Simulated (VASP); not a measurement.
# TaRu (Cmmm) in VASP: further runs

Runs on TaRu. Level: PBEsol. Tasks: single point.

All numbers are computed with VASP 6.6.1; they aren't measurements. Logs are shortened: lines on timing, memory, paths and dates and some standing lists are left out, and cuts for length are marked.

## 1. The cell of the first run

It takes space group Cmmm (No. 65, orthorhombic). The conventional cell has a = 3.044 Å, b = 4.309 Å, c = 3.829 Å, α = 90.00°, β = 90.00°, γ = 90.00°. Ta (site symmetry mmm) has 8 Ru at 2.45 to 2.88 Å and 6 Ta at 2.64 to 3.04 Å within 3.2 Å. Ru (site symmetry mmm) has 8 Ta at 2.45 to 2.88 Å and 6 Ru at 2.64 to 3.04 Å within 3.2 Å.

## 2. Single point, PBEsol (strain -0.080 along x and y, -0.080 along z)

The input, INCAR:

```
SYSTEM = TaRu
PREC     = Accurate       ! precision mode
ENCUT    = 520            ! plane-wave cutoff, eV
EDIFF    = 1E-7           ! SCF threshold, eV
ISMEAR   = 0              ! smearing method
SIGMA    = 0.15           ! smearing width, eV
LREAL    = .False.        ! projectors in reciprocal space
LASPH    = .True.         ! aspherical terms in the spheres
NELM     = 60             ! most SCF steps
ALGO     = Fast           ! electronic algorithm
ISIF     = 2              ! what is computed and relaxed
LWAVE    = .False.        ! write WAVECAR
LCHARG   = .True.         ! write CHGCAR
GGA      = PS             ! functional
LELF     = .True.         ! ELF
LVHAR    = .True.       
NBANDS   = 20             ! bands
```

The input, KPOINTS:

```
regular mesh
0
Gamma
  18 18 12
  0 0 0
```

The input, POSCAR:

```
TaRu
1.0
    1.5217922400     -2.1542839600      0.0000000000
    1.5217922400      2.1542839600      0.0000000000
    0.0000000000      0.0000000000      3.8294291600
Ta Ru
1 1
Direct
    0.5000000000      0.5000000000      0.5000000000
    0.0000000000      0.0000000000      0.0000000000
```

Potentials or basis: VASP PAW PBE potentials, release 64 (Ta_pv, Ru_pv).

Started as:

```
> cat potpaw_PBE.64/Ta_pv/POTCAR potpaw_PBE.64/Ru_pv/POTCAR > POTCAR
> mpirun -np 1 vasp_std > vasp.out
```

OUTCAR:

```text
SYSTEM = TaRu
   PREC = Accurate
   ENCUT = 520
   EDIFF = 1E-7
   ISMEAR = 0
   LREAL = .False.
   LASPH = .True.
   NELM = 60
   ISIF = 2
   GGA = PS

 ion  position               nearest neighbor table
   1  0.500  0.500  0.500-   2 2.45   2 2.45   2 2.45   2 2.45   2 2.88   2 2.88   2 2.88   2 2.88

   2  0.000  0.000  0.000-   1 2.45   1 2.45   1 2.45   1 2.45   1 2.88   1 2.88   1 2.88   1 2.88

  LATTYP: Found a base centered orthorhombic cell.
 ALAT       =     3.0435844800
 B/A-ratio  =     1.4156229105
 C/A-ratio  =     1.2581970979

  Lattice vectors:

 A1 = (   1.5217922400,  -2.1542839600,   0.0000000000)
 A2 = (   1.5217922400,   2.1542839600,   0.0000000000)
 A3 = (   0.0000000000,   0.0000000000,   3.8294291600)

Analysis of symmetry for initial positions (statically):
=====================================================================
 Subroutine PRICEL returns:
 Original cell was already a primitive cell.

 Routine SETGRP: Setting up the symmetry group for a
 base centered orthorhombic supercell.

 Subroutine GETGRP returns: Found  8 space group operations
 (whereof  8 operations were pure point group operations)
 out of a pool of  8 trial point group operations.

The static configuration has the point symmetry D_2h.

Analysis of symmetry for dynamics (positions and initial velocities):
=====================================================================
 Subroutine PRICEL returns:
 Original cell was already a primitive cell.

 Routine SETGRP: Setting up the symmetry group for a
 base centered orthorhombic supercell.

 Subroutine GETGRP returns: Found  8 space group operations
 (whereof  8 operations were pure point group operations)
 out of a pool of  8 trial point group operations.

The dynamic configuration has the point symmetry D_2h.

 Subroutine INISYM returns: Found  8 space group operations
 (whereof  8 operations are pure point group operations),
 and found     1 'primitive' translations

----------------------------------------------------------------------------------------

                                     Primitive cell

  volume of cell :      25.1086

  direct lattice vectors                    reciprocal lattice vectors
     1.521792240 -2.154283960  0.000000000     0.328559962 -0.232095680  0.000000000
     1.521792240  2.154283960  0.000000000     0.328559962  0.232095680  0.000000000
     0.000000000  0.000000000  3.829429160     0.000000000  0.000000000  0.261135527

  length of vectors
     2.637572938  2.637572938  3.829429160     0.402268633  0.402268633  0.261135527

  position of ions in fractional coordinates (direct lattice)
     0.500000000  0.500000000  0.500000000
     0.000000000  0.000000000  0.000000000

  ion indices of the primitive-cell ions
   primitive index   ion index
                 1           1
                 2           2

----------------------------------------------------------------------------------------

 KPOINTS: regular mesh

Automatic generation of k-mesh.
 Grid dimensions read from file:
 generate k-points for:   18   18   12

 Generating k-lattice:

  Cartesian coordinates                     Fractional coordinates (reciprocal lattice)
     0.018253331 -0.012894204  0.000000000     0.055555556  0.000000000  0.000000000
     0.018253331  0.012894204  0.000000000     0.000000000  0.055555556  0.000000000
     0.000000000  0.000000000  0.021761294     0.000000000  0.000000000  0.083333333

  Length of vectors
     0.022348257  0.022348257  0.021761294

  Shift w.r.t. Gamma in fractional coordinates (k-lattice)
     0.000000000  0.000000000  0.000000000

 Subroutine IBZKPT returns following result:
 ===========================================

 Found    637 irreducible k-points:

 Following reciprocal coordinates:
            Coordinates               Weight
  0.000000  0.000000  0.000000      1.000000
  0.055556  0.000000  0.000000      4.000000
  0.111111  0.000000  0.000000      4.000000
  0.166667  0.000000  0.000000      4.000000
  0.222222 -0.000000  0.000000      4.000000
  0.277778 -0.000000  0.000000      4.000000
[... 16 lines left out ...]
 -0.277778  0.055556  0.000000      4.000000
 -0.222222  0.055556  0.000000      4.000000
 [... further k-points ...]
   k-points           NKPTS =    637   k-points in BZ     NKDIM =    637   number of bands    NBANDS=     20
   number of dos      NEDOS =    301   number of ions     NIONS =      2
   total plane-waves  NPLWV =  11200
   dimension x,y,z NGX =    20 NGY =   20 NGZ =   28
   dimension x,y,z NGXF=    40 NGYF=   40 NGZF=   56
   ions per type =               1   1
   NGX,Y,Z   is equivalent  to a cutoff of  12.61, 12.61, 12.16 a.u.
   NGXF,Y,Z  is equivalent  to a cutoff of  25.21, 25.21, 24.31 a.u.
 SYSTEM =  TaRu
   PREC   = accura    normal or accurate (medium, high low for compatibility)
   ISTART =      0    job   : 0-new  1-cont  2-samecut
   ICHARG =      2    charge: 1-file 2-atom 10-const
   ISPIN  =      1    spin polarized calculation?
   LNONCOLLINEAR =      F non collinear calculations
   LSORBIT =      F    spin-orbit coupling
   LASPH  =      T    aspherical Exc in radial PAW
   ENCUT  =  520.0 eV  38.22 Ry    6.18 a.u.   4.90  4.90  7.12*2*pi/ulx,y,z
   NELM   =     60;   NELMIN=  2; NELMDL= -5     # of ELM steps
   EDIFF  = 0.1E-06   stopping-criterion for ELM
   LREAL  =      F    real-space projection
   EDIFFG = 0.1E-05   stopping-criterion for IOM
   NSW    =      0    number of steps for IOM
   IBRION =     -1    ionic relax: 0-MD 1-quasi-New 2-CG
   NFREE  =      0    steps in history (QN), initial steepest desc. (CG)
   ISIF   =      2    stress and relaxation
   ISYM   =      2    0-nonsym 1-usesym 2-fastsym
   POTIM  = 0.5000    time-step for ionic-motion
   TEBEG  =    0.0;   TEEND  =   0.0 temperature during run
   PSTRESS=    0.0 pullay stress
   NELECT =      25.0000    total number of electrons
   NUPDOWN=      -1.0000    fix difference up-down
   EMIN   =  10.00;   EMAX   =-10.00  energy-range for DOS
   EFERMI =   0.00;   METHOD = LEGACY
   ISMEAR =     0;   SIGMA  =   0.15  broadening in eV -4-tet -1-fermi 0-gaus
   EFERMI_NEDOS =   21; number of points for ismear=-14 and -15
   IALGO  =     68    algorithm
   IMIX   =      4    mixing-type and parameters
     AMIX     =   0.40;   BMIX     =  1.00
     AMIX_MAG =   1.60;   BMIX_MAG =  1.00
  volume/ion in A,a.u.               =      12.55        84.72
  Fermi-wavevector in a.u.,A,eV,Ry     =   1.634735  3.089201 36.359649  2.672359
  Thomas-Fermi vector in A             =   2.726325
   LORBIT       =      0    0 simple, 1 ext, 2 COOP (PROOUT), +10 PAW based schemes
   GGA     = PS    functional components
   LHFCALC =     F    Hartree Fock is set to
   AEXX    =    0.0000 exact exchange contribution
   IVDW    =     0    specifies the selected vdW correction
   LEPSILON=     F    determine dielectric tensor
   LRPA    =     F    only Hartree local field effects (RPA)
 non-spin polarized calculation
 RMM-DIIS sequential band-by-band and
 Gauss-broadening in eV      SIGMA  =   0.15
  energy-cutoff  :      520.00
  volume of cell :       25.11
 maximum number of plane-waves:       692
   NGX =  9   NGY =  9   NGZ = 15

 number of electron      24.9999997 magnetization

 Free energy of the ion-electron system (eV)
  ---------------------------------------------------
  ext. energy  EPLUGINS =         0.00000000
  ---------------------------------------------------
  free energy    TOTEN  =       -21.53674572 eV

  energy without entropy =      -21.51615277  energy(sigma->0) =      -21.52644924

 E-fermi :  12.0381     XC(G=0): -14.7251

 val. band max:       12.0380053051   @ k =   0.1111   0.1111   0.1667
 cond. band min:      12.0405785642   @ k =   0.2222   0.1667   0.0833
 fundamental gap:      0.0025732591
 Fermi energy:        12.0381117544

 k-point     1 :       0.0000    0.0000    0.0000
  band No.  band energies     occupation
      1     -31.3701      2.00000
      2     -30.8148      2.00000
      3     -30.4591      2.00000
      4     -22.1418      2.00000
      5     -21.3556      2.00000
      6     -21.0132      2.00000
[... 12 lines left out ...]
     19      22.6591      0.00000
     20      24.0078      0.00000

 k-point     2 :       0.0556    0.0000    0.0000
  band No.  band energies     occupation
      1     -31.3641      2.00000
      2     -30.8255      2.00000
      3     -30.4720      2.00000
      4     -22.1433      2.00000
      5     -21.3916      2.00000
      6     -21.0451      2.00000
[... 12 lines left out ...]
     19      22.6589      0.00000
     20      24.2715      0.00000

 k-point     3 :       0.1111    0.0000    0.0000
  band No.  band energies     occupation
      1     -31.3466      2.00000
      2     -30.8602      2.00000
      3     -30.5049      2.00000
      4     -22.1478      2.00000
      5     -21.5196      2.00000
      6     -21.1094      2.00000
[... 12 lines left out ...]
     19      22.6586      0.00000
     20      24.9137      0.00000

 k-point     4 :       0.1667    0.0000    0.0000
  band No.  band energies     occupation
      1     -31.3196      2.00000
      2     -30.9239      2.00000
      3     -30.5437      2.00000
      4     -22.1548      2.00000
      5     -21.7533      2.00000
      6     -21.1621      2.00000
[... 12 lines left out ...]
     19      22.6578      0.00000
     20      25.3761      0.00000

 k-point     5 :       0.2222   -0.0000    0.0000
  band No.  band energies     occupation
      1     -31.2863      2.00000
      2     -31.0155      2.00000
      3     -30.5763      2.00000
      4     -22.1636      2.00000
      5     -22.0547      2.00000
      6     -21.1994      2.00000
[... 12 lines left out ...]
     19      23.5557      0.00000
     20      24.8977      0.00000
[... 353 lines left out ...]
      6     -21.2923      2.00000
[... 12 lines left out ...]
     19      23.0874      0.00000
     20      26.2560      0.00000

 k-point    22 :      -0.3333    0.0556    0.0000
  band No.  band energies     occupation
      1     -31.2287      2.00000
      2     -31.2101      2.00000
      3     -30.6306      2.00000
      4     -22.6055      2.00000
      5     -22.1482      2.00000
      6     -21.2691      2.00000
[... 12 lines left out ...]
     19      23.6993      0.00000
     20      26.0191      0.00000

 k-point    23 :      -0.2778    0.0556    0.0000
  band No.  band energies     occupation
      1     -31.2633      2.00000
      2     -31.1014      2.00000
      3     -30.6169      2.00000
      4     -22.3068      2.00000
      5     -22.1373      2.00000
      6     -21.2465      2.00000
[... 12 lines left out ...]
     19      24.5762      0.00000
     20      24.5863      0.00000

 k-point    24 :      -0.2222    0.0556    0.0000
  band No.  band energies     occupation
      1     -31.2979      2.00000
      2     -30.9935      2.00000
      3     -30.5957      2.00000
      4     -22.1299      2.00000
      5     -21.9853      2.00000
      6     -21.2257      2.00000
[... 12 lines left out ...]
     19      23.1172      0.00000
     20      25.4815      0.00000

 [... further k-points ...]

------------------------ aborting loop because EDIFF is reached ----------------------------------------

  FORCE on cell =-STRESS in cart. coord.  units (eV):
  Direction    XX          YY          ZZ          XY          YZ          ZX
  --------------------------------------------------------------------------------------
  -------------------------------------------------------------------------------------
  Total       14.5930323     11.9630731     16.0659534     -0.0000000      0.0000000      0.0000000
  in kB      931.1802943    763.3627965   1025.1672824     -0.0000000      0.0000000      0.0000000
  external PRESSURE =     906.5701244 kB  Pullay stress =       0.0000000 kB

 VOLUME and BASIS-vectors are now :
 -----------------------------------------------------------------------------
  energy-cutoff  :      520.00
  volume of cell :       25.11
      direct lattice vectors                 reciprocal lattice vectors
     1.521792240 -2.154283960  0.000000000     0.328559962 -0.232095680  0.000000000
     1.521792240  2.154283960  0.000000000     0.328559962  0.232095680  0.000000000
     0.000000000  0.000000000  3.829429160     0.000000000  0.000000000  0.261135527

 POSITION                                       TOTAL-FORCE (eV/Angst)
 -----------------------------------------------------------------------------------
      1.52179      0.00000      1.91471        -0.000000     -0.000000      0.000000
      0.00000      0.00000      0.00000         0.000000      0.000000      0.000000
 -----------------------------------------------------------------------------------
    total drift:                                0.000000      0.000000      0.000000

  FREE ENERGIE OF THE ION-ELECTRON SYSTEM (eV)
  ---------------------------------------------------
  free  energy   TOTEN  =       -21.5367457156 eV

  energy  without entropy=      -21.5161527656  energy(sigma->0) =      -21.52644924
```

Run time: 2.9 min. Hardware: 1 thread of Intel Xeon Platinum 8488C (Sapphire Rapids), shared host; peak memory 0.4 GiB.

What came out:

```
Free energy            : -21.5367 eV
Pressure               : 90.7 GPa
Band gap on the k mesh : zero (an odd number of electrons rules out a gap without spin polarisation)
```

Caveat: the cell differs from its parent crystal (strain -0.080 along x and y, -0.080 along z); the cell stands under pressure; the PAW data sets were made with another functional, which shifts forces and pressure a little; spin-orbit coupling is left out, which moves the levels of the heavy elements.

## 3. Single point, PBEsol (strain -0.080 along x and y, -0.040 along z)

The input, INCAR:

```
PREC     = Accurate       # precision mode
ENCUT    = 520            # plane-wave cutoff, eV
EDIFF    = 1E-6           # SCF threshold, eV
ISMEAR   = 0              # smearing method
SIGMA    = 0.15           # smearing width, eV
LREAL    = F              # projectors in reciprocal space
LASPH    = T              # aspherical terms in the spheres
NELM     = 60             # most SCF steps
ALGO     = Fast           # electronic algorithm
ISIF     = 2              # what is computed and relaxed
LWAVE    = F              # write WAVECAR
LCHARG   = F              # write CHGCAR
GGA      = PS             # functional
NBANDS   = 20             # bands
```

The input, KPOINTS:

```
regular mesh
0
Gamma
  18 18 12
```

POSCAR, as its differences from that of step 2:

```diff
@@ -4,3 +4,3 @@
     1.5217922400      2.1542839600      0.0000000000
-    0.0000000000      0.0000000000      3.8294291600
+    0.0000000000      0.0000000000      3.9959260800
 Ta Ru
```

Potentials or basis: VASP PAW PBE potentials, release 64 (Ta_pv, Ru_pv).

Started as:

```
> cat potpaw_PBE.64/Ta_pv/POTCAR potpaw_PBE.64/Ru_pv/POTCAR > POTCAR
> mpirun -np 1 vasp_std > vasp.out
```

Wall time 2.6 min (1 thread of Intel Xeon Platinum 8488C (Sapphire Rapids), shared host); peak memory 0.41 GiB.

Results (log left out):

- Free energy: -22.1104 eV
- Pressure: 64.4 GPa
- Band gap on the k mesh: zero (an odd number of electrons rules out a gap without spin polarisation)

Stress tensor (GPa, compression positive):
```
64.40  0.00  0.00
 0.00 61.86  0.00
 0.00  0.00 66.89
```

Levels at points of the mesh, in eV from the Fermi level:
| k point | band 10 | band 11 | band 12 | band 13 | band 14 | band 15 |
| --- | --- | --- | --- | --- | --- | --- |
| (0.00, 0.00, 0.00) | -3.12 | -2.08 | -0.86 | -0.30 | 0.91 | 2.94 |
| (0.50, 0.00, 0.00) | -2.85 | -2.81 | -1.96 | -0.83 | 0.31 | 3.55 |
| (0.50, 0.50, 0.00) | -5.16 | 1.39 | 1.84 | 2.09 | 3.64 | 5.32 |
| (0.00, 0.00, 0.50) | -2.35 | -2.02 | -1.10 | -0.86 | -0.57 | -0.49 |
| (0.50, 0.00, 0.50) | -4.08 | -0.12 | 0.64 | 1.33 | 2.40 | 3.21 |
| (0.50, 0.50, 0.50) | -3.89 | -2.56 | -1.40 | 0.12 | 1.89 | 1.89 |

Caveat: the cell differs from its parent crystal (strain -0.080 along x and y, -0.040 along z); the cell stands under pressure; the PAW data sets were made with another functional, which shifts forces and pressure a little; spin-orbit coupling is left out, which moves the levels of the heavy elements.
